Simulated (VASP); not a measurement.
# What goes wrong when TaC (Tantalcarbide) is relaxed with a bad input

Some relaxations of TaC (Tantalcarbide) get a fault in the input on purpose. Which of them show, and how? The starting structure is a measured crystal structure from the Crystallography Open Database. The first relaxation on each setting starts from this cell expanded by 3 % in volume.

Calculated with VASP 6.6.1; Kohn-Sham DFT with plane waves and PAW; PBEsol.

## (1) Starting point

Symmetry: Fm-3m, No. 225, cubic system. Conventional cell: a = 4.454 Å, b = 4.454 Å, c = 4.454 Å, α = 90.00°, β = 90.00°, γ = 90.00°. Ta has 6 C at 2.23 Å nearest. Nearest to C lie 6 Ta at 2.23 Å. Farther neighbours are not listed.

Structure file:

```cif
data_structure
_symmetry_space_group_name_H-M 'P 1'
_symmetry_Int_Tables_number 1
_cell_length_a 3.1495
_cell_length_b 3.1495
_cell_length_c 3.1495
_cell_angle_alpha 60.000
_cell_angle_beta 60.000
_cell_angle_gamma 60.000
_cell_volume 22.09
loop_
_atom_site_label
_atom_site_type_symbol
_atom_site_fract_x
_atom_site_fract_y
_atom_site_fract_z
_atom_site_occupancy
Ta1 Ta 0.00000 0.00000 0.00000 1
C2 C 0.50000 0.50000 0.50000 1
```

## (2) Reference relaxation

This run starts from the cell of an earlier relaxation, which isn't shown; the restart sets up the plane waves anew.

Contents of INCAR:

```
SYSTEM = TaC
PREC = Accurate
ENCUT = 520
EDIFF = 1E-06
NELM = 100
ISMEAR = 1
SIGMA = 0.15
LREAL = .FALSE.
ALGO = Normal
GGA = PS
NBANDS = 13
LORBIT = 11
LWAVE = .FALSE.
LCHARG = .FALSE.
KPAR = 4
IBRION = 2
NSW = 50
ISIF = 3
EDIFFG = -0.006
```

Contents of POSCAR:

```
TaC
1.0
    0.0000000000      2.2219059252      2.2219059252
    2.2219059252      0.0000000000      2.2219059252
    2.2219059252      2.2219059252      0.0000000000
Ta C
1 1
Direct
    0.0000000000      0.0000000000      0.0000000000
    0.5000000000      0.5000000000      0.5000000000
```

Contents of KPOINTS:

```
Automatic mesh
0
Gamma
18 18 18
0 0 0
```

The projector-augmented-wave data sets are Ta_pv and C (PBE family, release 64).

The run is started by

```
$ mpirun -np 4 vasp_std
```

Log:

```text
[banner, memory and clock lines left out]
running    4 mpi-ranks, on    1 nodes
 distrk:  each k-point on    1 cores,    4 groups
 distr:  one band on    1 cores,    1 groups

 POSCAR found type information on POSCAR TaC
 POSCAR found :  2 types and       2 ions
|                                                                             |
|               ----> ADVICE to this user running VASP <----                  |
|                                                                             |
|     You enforced a specific xc type in the INCAR file but a different       |
|     [... a line on the potential file left out ...]
|     I HOPE YOU KNOW WHAT YOU ARE DOING!                                     |
|                                                                             |

 LDA part: xc-table for (Slater+PW92), standard interpolation
 POSCAR, INCAR and KPOINTS ok, starting setup
 FFT: planning ... GRIDC
 FFT: planning ... GRID_SOFT
 FFT: planning ... GRID
 WAVECAR not read
 entering main loop
       N       E                     dE             d eps       ncg     rms          rms(c)
DAV:   1     0.798962053655E+02    0.79896E+02   -0.79659E+03  5086   0.113E+03
DAV:   2    -0.239441083621E+02   -0.10384E+03   -0.99020E+02  6188   0.298E+02
DAV:   3    -0.267533563854E+02   -0.28092E+01   -0.27849E+01  6111   0.446E+01
DAV:   4    -0.267732961843E+02   -0.19940E-01   -0.19931E-01  5696   0.400E+00
DAV:   5    -0.267734216398E+02   -0.12546E-03   -0.12545E-03  6093   0.293E-01    0.252E+01
DAV:   6    -0.235910266747E+02    0.31824E+01   -0.83580E+00  5882   0.260E+01    0.952E+00
DAV:   7    -0.235519849261E+02    0.39042E-01   -0.41261E-01  5930   0.493E+00    0.607E+00
DAV:   8    -0.235228519990E+02    0.29133E-01   -0.10301E-01  5985   0.243E+00    0.108E+00
DAV:   9    -0.235182533872E+02    0.45986E-02   -0.13050E-02  5915   0.724E-01    0.123E-01
DAV:  10    -0.235182236417E+02    0.29745E-04   -0.83710E-04  6364   0.348E-01    0.498E-02
DAV:  11    -0.235181583158E+02    0.65326E-04   -0.10488E-04  5955   0.978E-02    0.115E-02
DAV:  12    -0.235181579785E+02    0.33730E-06   -0.16014E-05  6185   0.337E-02    0.461E-03
DAV:  13    -0.235181574321E+02    0.54643E-06   -0.41961E-07  2835   0.646E-03
   1 F= -.23518157E+02 E0= -.23517374E+02  d E =-.235182E+02
 curvature:   0.00 expect dE= 0.000E+00 dE for cont linesearch  0.000E+00
 trial: gam= 0.00000 g(F)=  0.255E-60 g(S)=  0.214E-05 ort = 0.000E+00 (trialstep = 0.100E+01)
 search vector abs. value=  0.214E-05
 reached required accuracy - stopping structural energy minimisation
```

Elapsed: 4.6 s, on 4 MPI ranks of Intel Xeon 6975P-C (Granite Rapids), shared host; peak memory 0.69 GiB; 17 s of CPU time.

Lines that name or quote the potential files are left out of all logs, and their timing lines are given in words.

OUTCAR, selected parts (step 2):

```text
ion  position               nearest neighbor table
   1  0.000  0.000  0.000-   2 2.22   2 2.22   2 2.22   2 2.22   2 2.22   2 2.22
   2  0.500  0.500  0.500-   1 2.22   1 2.22   1 2.22   1 2.22   1 2.22   1 2.22

  LATTYP: Found a face centered cubic cell.
 ALAT       =     4.4438118504

 Subroutine GETGRP returns: Found 48 space group operations
 (whereof 48 operations were pure point group operations)

The static configuration has the point symmetry O_h .

 Found    195 irreducible k-points:

   k-points           NKPTS =    195   k-points in BZ     NKDIM =    195   number of bands    NBANDS=     13

   dimension x,y,z NGX =    24 NGY =   24 NGZ =   24
   dimension x,y,z NGXF=    48 NGYF=   48 NGZF=   48

   ENCUT  =  520.0 eV  38.22 Ry    6.18 a.u.   5.84  5.84  5.84*2*pi/ulx,y,z

   NELECT =      15.0000    total number of electrons

 k-points in reciprocal lattice and weights: Automatic mesh
   0.00000000  0.00000000  0.00000000       0.000
   0.05555556  0.00000000  0.00000000       0.001
   0.11111111  0.00000000  0.00000000       0.001
   0.16666667  0.00000000  0.00000000       0.001
   0.22222222  0.00000000  0.00000000       0.001
   0.27777778  0.00000000  0.00000000       0.001
   0.33333333  0.00000000  0.00000000       0.001
   0.38888889  0.00000000  0.00000000       0.001
   0.44444444  0.00000000  0.00000000       0.001
[...]
-0.27777778  0.44444444  0.22222222       0.004
  -0.27777778  0.50000000  0.22222222       0.002

 average (electrostatic) potential at core
       1 -34.9120       2 -46.8374

 E-fermi :   8.2972

 k-point     1 :       0.0000    0.0000    0.0000
  band No.  band energies     occupation
    ...
      6       6.9437      2.00000
      7       6.9437      2.00000
      8       7.8780      2.00056
      9       7.8780      2.00056
     10       7.8780      2.00056
     11       8.9666     -0.00000
     12       8.9666     -0.00000
     13      15.0181      0.00000

 k-point     2 :       0.0556    0.0000    0.0000
  band No.  band energies     occupation
    ...
      6       6.7741      2.00000
      7       6.7741      2.00000
      8       7.4966      2.00000
      9       7.4966      2.00000
     10       8.1758      1.98482
     11       9.6938     -0.00000
     12       9.6938     -0.00000
     13      15.1903      0.00000

 k-point     3 :       0.1111    0.0000    0.0000
  band No.  band energies     occupation
    ...
      5       5.5708      2.00000
      6       6.0510      2.00000
      7       6.0510      2.00000
      8       7.5525      2.00000
      9       7.5525      2.00000
     10       8.5577     -0.03399
     11      10.8825     -0.00000
     12      10.8825     -0.00000
     13      15.6522      0.00000

  Total       -0.0054439     -0.0054439     -0.0054439      0.0000000      0.0000000      0.0000000
  in kB       -0.3975673     -0.3975673     -0.3975673      0.0000000      0.0000000      0.0000000
  external PRESSURE =      -0.3975673 kB  Pullay stress =       0.0000000 kB

  energy-cutoff  :      520.00
  volume of cell :       21.94
      direct lattice vectors                 reciprocal lattice vectors
     0.000000000  2.221905925  2.221905925    -0.225032030  0.225032030  0.225032030
     2.221905925  0.000000000  2.221905925     0.225032030 -0.225032030  0.225032030
     2.221905925  2.221905925  0.000000000     0.225032030  0.225032030 -0.225032030

 POSITION                                       TOTAL-FORCE (eV/Angst)
 -----------------------------------------------------------------------------------
      0.00000      0.00000      0.00000         0.000000      0.000000      0.000000
      2.22191      2.22191      2.22191        -0.000000      0.000000     -0.000000
 -----------------------------------------------------------------------------------
    total drift:                                0.000000     -0.000000     -0.000000

  FREE ENERGIE OF THE ION-ELECTRON SYSTEM (eV)
  ---------------------------------------------------
  free  energy   TOTEN  =       -23.5181574321 eV

  energy  without entropy=      -23.5158070020  energy(sigma->0) =      -23.51737396

 reached required accuracy - stopping structural energy minimisation

 total charge
# of ion       s       p       d       tot
------------------------------------------
    1        0.304   6.280   2.411   8.995
    2        0.860   1.578   0.000   2.438
--------------------------------------------------
tot          1.164   7.858   2.411  11.433

[... 3 further parts left out ...]
```

CONTCAR:

```
TaC
   1.00000000000000
     0.0000000000000000    2.2219059252000002    2.2219059252000002
     2.2219059252000002    0.0000000000000000    2.2219059252000002
     2.2219059252000002    2.2219059252000002    0.0000000000000000
  Ta              C
     1     1
Direct
     0.0000000000000000    0.0000000000000000    0.0000000000000000
     0.5000000000000000    0.5000000000000000    0.5000000000000000
```

This run has no spin polarisation. Its electron count is odd, so without a moment it is a metal by construction. The PAW data sets were made with PBE, which is usual practice but a small mismatch for other functionals. The run keeps the 48 symmetry operations of its start, so it cannot find a distortion of lower symmetry.

The reference relaxation ends at 10.969 Å³ an atom.

## (3) Relaxation with one electron too many

A slip made on purpose: one electron too many. Against step 2 the input has NELECT = 16 (also changed: NELM).

INCAR: that of step 2 with these lines changed.

```diff
@@ -4,3 +4,3 @@
 EDIFF = 1E-06
-NELM = 100
+NELM = 60
 ISMEAR = 1
@@ -19 +19,2 @@
 EDIFFG = -0.006
+NELECT = 16
```

Contents of POSCAR:

```
TaC
1.0
    0.0000000000      2.2490509390      2.2490509390
    2.2490509390      0.0000000000      2.2490509390
    2.2490509390      2.2490509390      0.0000000000
Ta C
1 1
Direct
    0.0000000000      0.0000000000      0.0000000000
    0.5000000000      0.5000000000      0.5000000000
```

KPOINTS is that of step 2.

The run is started by

```
$ mpirun -np 4 vasp_std
```

Log:

```text
[banner, memory and clock lines left out]
running    4 mpi-ranks, on    1 nodes
[...]
[... a notice as in an earlier step ...]

 LDA part: xc-table for (Slater+PW92), standard interpolation
 POSCAR, INCAR and KPOINTS ok, starting setup
[...]
entering main loop
       N       E                     dE             d eps       ncg     rms          rms(c)
DAV:   1     0.947307880275E+02    0.94731E+02   -0.88073E+03  5070   0.126E+03
DAV:   2    -0.146605024729E+02   -0.10939E+03   -0.10410E+03  6255   0.310E+02
DAV:   3    -0.176626486733E+02   -0.30021E+01   -0.29425E+01  6144   0.468E+01
DAV:   4    -0.176873891343E+02   -0.24740E-01   -0.24728E-01  5740   0.434E+00
DAV:   5    -0.176875984823E+02   -0.20935E-03   -0.20933E-03  6076   0.349E-01BRMIX: very serious problems
 the old and the new charge density differ
 old charge density:    15.00000 new   16.00000
BRMIX: very serious problems
 the old and the new charge density differ
 old charge density:    15.00000 new   16.00000
BRMIX: very serious problems
[...]
BRMIX: very serious problems
 the old and the new charge density differ
 old charge density:    15.00000 new   16.00000
    0.241E+01
DAV:   6    -0.149805550049E+02    0.27070E+01   -0.82016E+00  5876   0.254E+01    0.960E+00
DAV:   7    -0.149514395079E+02    0.29115E-01   -0.46668E-01  5635   0.559E+00    0.651E+00
DAV:   8    -0.149300723728E+02    0.21367E-01   -0.90503E-02  5965   0.202E+00    0.139E+00
DAV:   9    -0.149232070796E+02    0.68653E-02   -0.13412E-02  5785   0.760E-01    0.207E-01
DAV:  10    -0.149231530550E+02    0.54025E-04   -0.87289E-04  6205   0.304E-01    0.561E-02
DAV:  11    -0.149231049055E+02    0.48149E-04   -0.11534E-04  5910   0.846E-02    0.795E-03
DAV:  12    -0.149231049917E+02   -0.86164E-07   -0.85919E-06  5925   0.247E-02
   1 F= -.14923105E+02 E0= -.14923342E+02  d E =-.149231E+02
[...]
|     Your highest band is occupied at some k-points! Unless you are          |
[... from here on, the cycles between the ionic steps are left out ...]
   2 F= -.14481179E+02 E0= -.14481669E+02  d E =0.441926E+00
   3 F= -.15865603E+02 E0= -.15865979E+02  d E =-.942498E+00
   4 F= -.15870872E+02 E0= -.15871234E+02  d E =-.947767E+00
   5 F= -.15871294E+02 E0= -.15871651E+02  d E =-.948189E+00
[...]
reached required accuracy - stopping structural energy minimisation
```

Wall time 15 s (4 MPI ranks); peak memory 0.72 GiB; 58 s of CPU time.

From OUTCAR (step 3):

```text
  Total        0.0048929      0.0048929      0.0048929      0.0000000      0.0000000      0.0000000
  in kB        0.2733749      0.2733749      0.2733749      0.0000000      0.0000000      0.0000000
  external PRESSURE =       0.2733749 kB  Pullay stress =       0.0000000 kB

 POSITION                                       TOTAL-FORCE (eV/Angst)
 -----------------------------------------------------------------------------------
      0.00000      0.00000      0.00000         0.000000      0.000000      0.000000
      2.42938      2.42938      2.42938        -0.000000     -0.000000     -0.000000
 -----------------------------------------------------------------------------------
    total drift:                                0.000000     -0.000000     -0.000000

  FREE ENERGIE OF THE ION-ELECTRON SYSTEM (eV)
  ---------------------------------------------------
  free  energy   TOTEN  =       -15.8712938110 eV

  energy  without entropy=      -15.8723658319  energy(sigma->0) =      -15.87165115

[... 2 parts as in an earlier step ...]

[... 2 further parts left out ...]
[key lines of the parts left out:]
E-fermi :   6.7118
```

With one electron too many the cell ends at 14.338 Å³ an atom, +30.71 % from the reference.

## (4) Relaxation with low precision and a small cutoff

A slip made on purpose: low precision and a small cutoff. Against step 2 the input has PREC = Low and ENCUT = 320 (also changed: NELM).

INCAR: that of step 3 with these lines changed.

```diff
@@ -1,4 +1,4 @@
 SYSTEM = TaC
-PREC = Accurate
-ENCUT = 520
+PREC = Low
+ENCUT = 320
 EDIFF = 1E-06
@@ -19,2 +19 @@
 EDIFFG = -0.006
-NELECT = 16
```

POSCAR is that of step 3.

KPOINTS is that of step 3.

The run is started by

```
$ mpirun -np 4 vasp_std
```

Log:

```text
[... set-up lines as in an earlier step ...]
 entering main loop
       N       E                     dE             d eps       ncg     rms          rms(c)
DAV:   1     0.545837466663E+02    0.54584E+02   -0.60376E+03  5096   0.782E+02
DAV:   2    -0.247116520492E+02   -0.79295E+02   -0.75781E+02  6340   0.237E+02
DAV:   3    -0.266346185668E+02   -0.19230E+01   -0.19089E+01  5973   0.354E+01
DAV:   4    -0.266455357051E+02   -0.10917E-01   -0.10912E-01  5845   0.289E+00
[...]
DAV:  11    -0.234947189301E+02    0.58839E-04   -0.88164E-05  5943   0.879E-02    0.137E-02
DAV:  12    -0.234947171811E+02    0.17490E-05   -0.15263E-05  6170   0.322E-02    0.508E-03
DAV:  13    -0.234947165646E+02    0.61652E-06   -0.42054E-07  2760   0.656E-03
   1 F= -.23494717E+02 E0= -.23493907E+02  d E =-.234947E+02
[... from here on, the cycles between the ionic steps are left out ...]
   2 F= -.23065983E+02 E0= -.23065281E+02  d E =0.428734E+00
   3 F= -.23557723E+02 E0= -.23556935E+02  d E =-.630064E-01
   4 F= -.23557893E+02 E0= -.23557106E+02  d E =-.631769E-01
   5 F= -.23557890E+02 E0= -.23557103E+02  d E =-.631731E-01
   6 F= -.23557855E+02 E0= -.23557067E+02  d E =0.350297E-04
   7 F= -.23557898E+02 E0= -.23557112E+02  d E =-.875171E-05
[...]
reached required accuracy - stopping structural energy minimisation
```

Run time: 5.4 s. Hardware: 4 MPI ranks; peak memory 0.49 GiB; 20 s of CPU time.

From OUTCAR (step 4):

```text
  Total        0.0040533      0.0040533      0.0040533      0.0000000     -0.0000000      0.0000000
  in kB        0.3002270      0.3002270      0.3002270      0.0000000     -0.0000000      0.0000000
  external PRESSURE =       0.3002270 kB  Pullay stress =       0.0000000 kB

 POSITION                                       TOTAL-FORCE (eV/Angst)
 -----------------------------------------------------------------------------------
      0.00000      0.00000      0.00000         0.000000     -0.000000     -0.000000
      2.21147      2.21147      2.21147        -0.000000      0.000000      0.000000
 -----------------------------------------------------------------------------------
    total drift:                                0.000000      0.000000      0.000000

  FREE ENERGIE OF THE ION-ELECTRON SYSTEM (eV)
  ---------------------------------------------------
  free  energy   TOTEN  =       -23.5578984142 eV

  energy  without entropy=      -23.5555380855  energy(sigma->0) =      -23.55711164

[... 2 parts as in an earlier step ...]

[... 2 further parts left out ...]
[key lines of the parts left out:]
E-fermi :   8.4495
```

With low precision and a small cutoff the cell ends at 10.815 Å³ an atom, -1.40 % from the reference.

(Part 1 of 2 ends here.)

[Lines on the potential files, build, host, timing and source positions are cut from VASP's logs without a mark.]

[Logs are printed without paths, hosts, clocks, repeated set-up lines and the standing remarks that a program may print on its own settings, such as how far it seeks lower states.]

[Hosts, paths, dates, database ids (printed as entryN), source tags and the programs' standing remarks are cut or masked in the printed files.]
